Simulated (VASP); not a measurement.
# AlAg (P-6m2) in VASP: further runs

Runs on AlAg. Level: r2SCAN. Tasks: single point, relaxation of cell and atoms.

Everything below comes from runs of VASP 6.6.1. Logs are shortened: lines on timing, memory, paths and dates and some standing lists are left out, and cuts for length are marked.

### Step 1. The crystal as given

The structure is hexagonal, space group P-6m2 (No. 187). Conventional cell: a = 2.923 Å, b = 2.923 Å, c = 4.452 Å, α = 90.00°, β = 90.00°, γ = 120.00°. Al (site symmetry -6m2) has 6 Ag at 2.79 Å and 6 Al at 2.92 Å as nearest neighbours. Ag (site symmetry -6m2) has 6 Al at 2.79 Å and 6 Ag at 2.92 Å as nearest neighbours.

The cell comes from a database or a generator and needn't be the stable form of this composition.

### Step 2. Single point, r2SCAN

POSCAR reads:

```
AlAg
1.0
    2.9229431377     -0.0000002883      0.0000000000
   -1.4614713192      2.5313431552      0.0000000000
    0.0000000000      0.0000000000      4.4522057098
Al Ag
1 1
Direct
    0.0000000000      0.0000000000      0.5000000000
    0.6666666667      0.3333333333      0.0000000000
```

INCAR.step1 reads:

```
SYSTEM = AlAg
ALGO = Normal
EDIFF = 1E-4
ENCUT = 520
GGA = PE
ISMEAR = -1
LASPH = .TRUE.
LCHARG = .FALSE.
LREAL = .FALSE.
LWAVE = .TRUE.
NBANDS = 14
NELM = 80
PREC = Accurate
SIGMA = 0.1
```

INCAR.step2 reads:

```
SYSTEM = AlAg
ALGO = Normal
EDIFF = 1E-6
ENCUT = 520
ISIF = 2
ISMEAR = -1
ISTART = 1
LASPH = .TRUE.
LCHARG = .TRUE.
LELF = .TRUE.
LMIXTAU = .TRUE.
LREAL = .FALSE.
LVHAR = .TRUE.
LWAVE = .FALSE.
METAGGA = R2SCAN
NBANDS = 14
NELM = 80
PREC = Accurate
SIGMA = 0.1
```

KPOINTS reads:

```
k-points
0
G
  8 8 5
  0 0 0
```

Potentials or basis: VASP PAW PBE potentials, release 64 (Al, Ag).

Started as:

```
$ cat potpaw_PBE.64/Al/POTCAR potpaw_PBE.64/Ag/POTCAR > POTCAR
$ cp INCAR.step1 INCAR
$ mpirun -np 1 vasp_std > vasp.out
$ cp INCAR.step2 INCAR
$ mpirun -np 1 vasp_std > vasp.out
```

OUTCAR:

```text
SYSTEM = AlAg
   EDIFF = 1E-6
   ENCUT = 520
   ISIF = 2
   ISMEAR = -1
   ISTART = 1
   LASPH = .TRUE.
   LREAL = .FALSE.
   METAGGA = R2SCAN
   NELM = 80
   PREC = Accurate

 ion  position               nearest neighbor table
   1  0.000  0.000  0.500-   2 2.79   2 2.79   2 2.79   2 2.79   2 2.79   2 2.79
   2  0.667  0.333  0.000-   1 2.79   1 2.79   1 2.79   1 2.79   1 2.79   1 2.79

  LATTYP: Found a hexagonal cell.
 ALAT       =     2.9229431377
 C/A-ratio  =     1.5231927205

  Lattice vectors:

 A1 = (   2.9229431377,  -0.0000002883,   0.0000000000)
 A2 = (  -1.4614713192,   2.5313431552,   0.0000000000)
 A3 = (   0.0000000000,   0.0000000000,   4.4522057098)

Analysis of symmetry for initial positions (statically):
=====================================================================
 Subroutine PRICEL returns:
 Original cell was already a primitive cell.

 Routine SETGRP: Setting up the symmetry group for a
 hexagonal supercell.

 Subroutine GETGRP returns: Found 12 space group operations
 (whereof 12 operations were pure point group operations)
 out of a pool of 24 trial point group operations.

The static configuration has the point symmetry D_3h.

Analysis of symmetry for dynamics (positions and initial velocities):
=====================================================================
 Subroutine PRICEL returns:
 Original cell was already a primitive cell.

 Routine SETGRP: Setting up the symmetry group for a
 hexagonal supercell.

 Subroutine GETGRP returns: Found 12 space group operations
 (whereof 12 operations were pure point group operations)
 out of a pool of 24 trial point group operations.

The dynamic configuration has the point symmetry D_3h.

 Subroutine INISYM returns: Found 12 space group operations
 (whereof 12 operations are pure point group operations),
 and found     1 'primitive' translations

----------------------------------------------------------------------------------------

                                     Primitive cell

  volume of cell :      32.9417

  direct lattice vectors                    reciprocal lattice vectors
     2.922943138 -0.000000288  0.000000000     0.342120941  0.197523572  0.000000000
    -1.461471319  2.531343155  0.000000000     0.000000039  0.395047212  0.000000000
     0.000000000  0.000000000  4.452205710     0.000000000  0.000000000  0.224607771

  length of vectors
     2.922943138  2.922943138  4.452205710     0.395047212  0.395047212  0.224607771

  position of ions in fractional coordinates (direct lattice)
[... 85 lines left out ...]
   ISIF   =      2    stress and relaxation
   ISYM   =      2    0-nonsym 1-usesym 2-fastsym
   POTIM  = 0.5000    time-step for ionic-motion
   TEBEG  =    0.0;   TEEND  =   0.0 temperature during run
   PSTRESS=    0.0 pullay stress
   NELECT =      14.0000    total number of electrons
   NUPDOWN=      -1.0000    fix difference up-down
   EMIN   =  10.00;   EMAX   =-10.00  energy-range for DOS
   EFERMI =   0.00;   METHOD = LEGACY
   ISMEAR =    -1;   SIGMA  =   0.10  broadening in eV -4-tet -1-fermi 0-gaus
   EFERMI_NEDOS =   21; number of points for ismear=-14 and -15
   IALGO  =     38    algorithm
   IMIX   =      4    mixing-type and parameters
     AMIX     =   0.40;   BMIX     =  1.00
     AMIX_MAG =   1.60;   BMIX_MAG =  1.00
  volume/ion in A,a.u.               =      16.47       111.15
  Fermi-wavevector in a.u.,A,eV,Ry     =   1.230841  2.325952 20.612415  1.514970
  Thomas-Fermi vector in A             =   2.365674
   LORBIT       =      0    0 simple, 1 ext, 2 COOP (PROOUT), +10 PAW based schemes
   METAGGA = R2SCAN    functional components
   LHFCALC =     F    Hartree Fock is set to
   AEXX    =    0.0000 exact exchange contribution
   IVDW    =     0    specifies the selected vdW correction
   LEPSILON=     F    determine dielectric tensor
   LRPA    =     F    only Hartree local field effects (RPA)
 non-spin polarized calculation
  energy-cutoff  :      520.00
  volume of cell :       32.94
 maximum number of plane-waves:       911
 NGX is ok and might be reduce to    24
   NGX = 11   NGY = 11   NGZ = 17

 number of electron      14.0000005 magnetization

 Free energy of the ion-electron system (eV)
  ---------------------------------------------------
  ext. energy  EPLUGINS =         0.00000000
  ---------------------------------------------------
  free energy    TOTEN  =       -28.15570849 eV

  energy without entropy =      -28.13687086  energy(sigma->0) =      -28.14628968

 E-fermi :   9.1126     XC(G=0): -12.1818

 val. band max:        9.0481542683   @ k =   0.3750   0.1250   0.4000
 cond. band min:       9.2722602294   @ k =   0.0000   0.0000   0.0000
 fundamental gap:      0.2241059611
 Fermi energy:         9.1126163587

 k-point     1 :       0.0000    0.0000    0.0000
  band No.  band energies     occupation
      1      -1.9902      2.00000
      2       1.8326      2.00000
      3       3.0858      2.00000
      4       3.0858      2.00000
      5       3.9070      2.00000
      6       3.9070      2.00000
      7       5.9041      2.00000
      8       9.2723      0.33696
      9      20.6930      0.00000
     10      20.6930      0.00000
     11      21.7234      0.00000
     12      21.7234      0.00000
     13      22.4339      0.00000
     14      25.5852      0.00000
[... 377 lines left out ...]
      1       1.1525      2.00000
      2       1.8809      2.00000
      3       3.0874      2.00000
      4       3.5738      2.00000
      5       4.3209      2.00000
      6       4.4405      2.00000
      7       5.7815      2.00000
      8       9.8999      0.00076
      9      13.1907      0.00000
     10      17.1799      0.00000
     11      17.2221      0.00000
     12      19.2526      0.00000
     13      20.3136      0.00000
     14      22.6321      0.00000

 [... further k-points ...]
[... 5 lines left out ...]
  --------------------------------------------------------------------------------------
  -------------------------------------------------------------------------------------
  Total       -0.0249984     -0.0249984     -0.0533176      0.0000000      0.0000000      0.0000000
  in kB       -1.2158414     -1.2158414     -2.5931897      0.0000000      0.0000000      0.0000000
  external PRESSURE =      -1.6749575 kB  Pullay stress =       0.0000000 kB

 VOLUME and BASIS-vectors are now :
 -----------------------------------------------------------------------------
  energy-cutoff  :      520.00
  volume of cell :       32.94
      direct lattice vectors                 reciprocal lattice vectors
     2.922943138 -0.000000288  0.000000000     0.342120941  0.197523572  0.000000000
    -1.461471319  2.531343155  0.000000000     0.000000039  0.395047212  0.000000000
     0.000000000  0.000000000  4.452205710     0.000000000  0.000000000  0.224607771

 POSITION                                       TOTAL-FORCE (eV/Angst)
 -----------------------------------------------------------------------------------
      0.00000      0.00000      2.22610        -0.000000     -0.000000      0.000000
      1.46147      0.84378      0.00000         0.000000      0.000000      0.000000
 -----------------------------------------------------------------------------------
    total drift:                               -0.000004      0.000002      0.000000

  FREE ENERGIE OF THE ION-ELECTRON SYSTEM (eV)
  ---------------------------------------------------
  free  energy   TOTEN  =       -28.1557084930 eV

  energy  without entropy=      -28.1368708623  energy(sigma->0) =      -28.14628968
```

Wall time 22 s (1 thread of Intel Xeon 6975P-C (Granite Rapids), shared host); peak memory 0.17 GiB.

What came out:

| Item | Value |
| --- | --- |
| Free energy | -28.1557 eV |
| Pressure | -0.2 GPa |
| Band gap on the k mesh | none (metal or under the smearing width) |

Caveat: the PAW data sets were made with another functional, which shifts forces and pressure a little.

### Step 3. Single point, r2SCAN

POSCAR is that of step 2.

INCAR.step1 reads:

```
PREC = Accurate
ENCUT = 520
ISMEAR = -1
SIGMA = 0.1
LREAL = False
LASPH = True
NELM = 100
NBANDS = 14
GGA = PE
ALGO = Normal
EDIFF = 1E-4
LWAVE = True
LCHARG = False
```

INCAR.step2 reads:

```
PREC = Accurate
ENCUT = 520
EDIFF = 1E-7
ISMEAR = -1
SIGMA = 0.1
LREAL = False
LASPH = True
NELM = 100
ALGO = Normal
ISIF = 2
LWAVE = False
LCHARG = False
METAGGA = R2SCAN
LMIXTAU = True
NBANDS = 14
ISTART = 1
```

KPOINTS reads:

```
Automatic mesh
0
Gamma
  10 10 6
```

Potentials or basis: VASP PAW PBE potentials, release 64 (Al, Ag).

Started as:

```
$ cat potpaw_PBE.64/Al/POTCAR potpaw_PBE.64/Ag/POTCAR > POTCAR
$ cp INCAR.step1 INCAR
$ mpirun -np 1 vasp_std > vasp.out
$ cp INCAR.step2 INCAR
$ mpirun -np 1 vasp_std > vasp.out
```

Run time: 36 s. Hardware: 1 thread of Intel Xeon 6975P-C (Granite Rapids), shared host; peak memory 0.17 GiB.

It converged, with:

* Free energy: -28.1456 eV
* Pressure: -0.6 GPa
* Band gap on the k mesh: none (metal or under the smearing width)

Stress tensor (GPa, compression positive):
```
 0.15  0.00  0.00
 0.00  0.15  0.00
 0.00  0.00 -2.10
```

Levels at points of the mesh, in eV from the Fermi level:
```
           k point  band 4  band 5  band 6  band 7  band 8  band 9  band 10  band 11
(0.00, 0.00, 0.00)   -5.88   -5.06   -5.06   -3.03    0.33   11.77    11.77    12.80
(0.50, 0.00, 0.00)   -5.39   -4.46   -4.26   -1.99    2.94    4.19     6.00     6.49
(0.00, 0.00, 0.50)   -5.88   -5.88   -5.09   -5.09    6.86   10.01    12.38    12.38
(0.50, 0.00, 0.50)   -5.45   -4.26   -3.75   -1.57   -0.77    1.38     8.23     8.26
```

Caveat: the PAW data sets were made with another functional, which shifts forces and pressure a little.

### Step 4. Relaxation of cell and atoms, r2SCAN

This run uses another cell than the first one, of 16.42 Å³/atom, 0.997 times its volume.

POSCAR reads:

```
AlAg
1.0
    2.9263870000      0.0000000000      0.0000000000
   -1.4631930000      2.5343250000      0.0000000000
    0.0000000000      0.0000000000      4.4276040000
Al Ag
1 1
Direct
    0.0000000000      0.0000000000      0.5000000000
    0.6666666667      0.3333333333      0.0000000000
```

INCAR.step1 reads:

```
SYSTEM = AlAg
PREC = Accurate
ENCUT = 600
ISMEAR = -1
SIGMA = 0.1
LREAL = .False.
LASPH = .True.
NELM = 100
GGA = PE
ALGO = Normal
EDIFF = 1E-4
LWAVE = .True.
LCHARG = .False.
```

INCAR.step2 reads:

```
SYSTEM = AlAg
PREC = Accurate
ENCUT = 600
EDIFF = 1E-7
ISMEAR = -1
SIGMA = 0.1
LREAL = .False.
LASPH = .True.
NELM = 100
ALGO = Normal
ISIF = 3
LWAVE = .False.
LCHARG = .False.
METAGGA = R2SCAN
LMIXTAU = .True.
IBRION = 2
NSW = 60
EDIFFG = -0.01
ISTART = 1
```

KPOINTS reads:

```
Automatic mesh
0
Gamma
  8 8 5
  0 0 0
```

Started as:

```
$ cat potpaw_PBE.64/Al/POTCAR potpaw_PBE.64/Ag/POTCAR > POTCAR
$ cp INCAR.step1 INCAR
$ mpirun -np 1 vasp_std > vasp.out
$ cp INCAR.step2 INCAR
$ mpirun -np 1 vasp_std > vasp.out
```

Run time: 85 s. Hardware: 1 thread of Intel Xeon 6975P-C (Granite Rapids), shared host; peak memory 0.17 GiB.

The run converged. Its results:

```yaml
Free_energy: -28.1549 eV
Relaxed_volume: 16.44 Å³/atom
Relaxed_cell: a = 2.922 Å, b = 2.922 Å, c = 4.446 Å, α = 90.00°, β = 90.00°, γ = 120.00°
Space_group_after_relaxing_to_0.05_Å: P-6m2 (No. 187)
Energy_gained_by_relaxing: 0.1 meV/atom
Ionic_steps: 7
Pressure_after_relaxing: 0.0 GPa
Band_gap_on_the_k_mesh: none (metal or under the smearing width)
```

The path:
```
step  energy change (eV)  largest force (eV/Å)  pressure (GPa)  volume (Å³)
   1              0.0000                0.0000            0.18        32.84
   2             -0.0002                0.0000           -0.10        32.92
   3             -0.0002                0.0000           -0.17        32.94
   4             -0.0002                0.0000           -0.15        32.94
   5             -0.0002                0.0000           -0.12        32.93
   6             -0.0002                0.0000           -0.14        32.94
   7             -0.0003                0.0000            0.04        32.88
```

Final structure:
```xyz
2
Lattice="2.9221 0.0000 0.0000 -1.4611 2.5306 0.0000 0.0000 0.0000 4.4461" Properties=species:S:1:pos:R:3 pbc="T T T"
Al   -1.4611    2.5306    2.2231
Ag    1.4611    0.8435    0.0000
```

Levels at points of the mesh, in eV from the Fermi level:
```tsv
k point	band 4	band 5	band 6	band 7	band 8	band 9	band 10	band 11
(0.00, 0.00, 0.00)	-6.04	-5.22	-5.22	-3.21	0.17	11.57	11.57	12.61
(0.50, 0.00, 0.00)	-5.55	-4.65	-4.41	-2.16	2.77	4.03	5.84	6.29
```

Caveat: the PAW data sets were made with another functional, which shifts forces and pressure a little.

### Step 5. Overview

```csv
task,cell,k mesh,cutoff (eV),gap on the mesh (eV),pressure (GPa)
single point,"P-6m2, 16.47 Å³/atom",8 × 8 × 5,520,none,-0.2
single point,"P-6m2, 16.47 Å³/atom",10 × 10 × 6,520,none,-0.6
relaxation of cell and atoms,relaxed,8 × 8 × 5,600,none,0.0
```

Alike in all rows: level r2SCAN; potentials or basis VASP PAW PBE potentials, release 64 (Al, Ag); no spin polarisation; smearing fermi-dirac 0.1 eV.

Caveats: the PAW data sets were made with another functional, which shifts forces and pressure a little.

Total energies depend on the potentials used, so only differences within one code and one set of settings carry meaning.
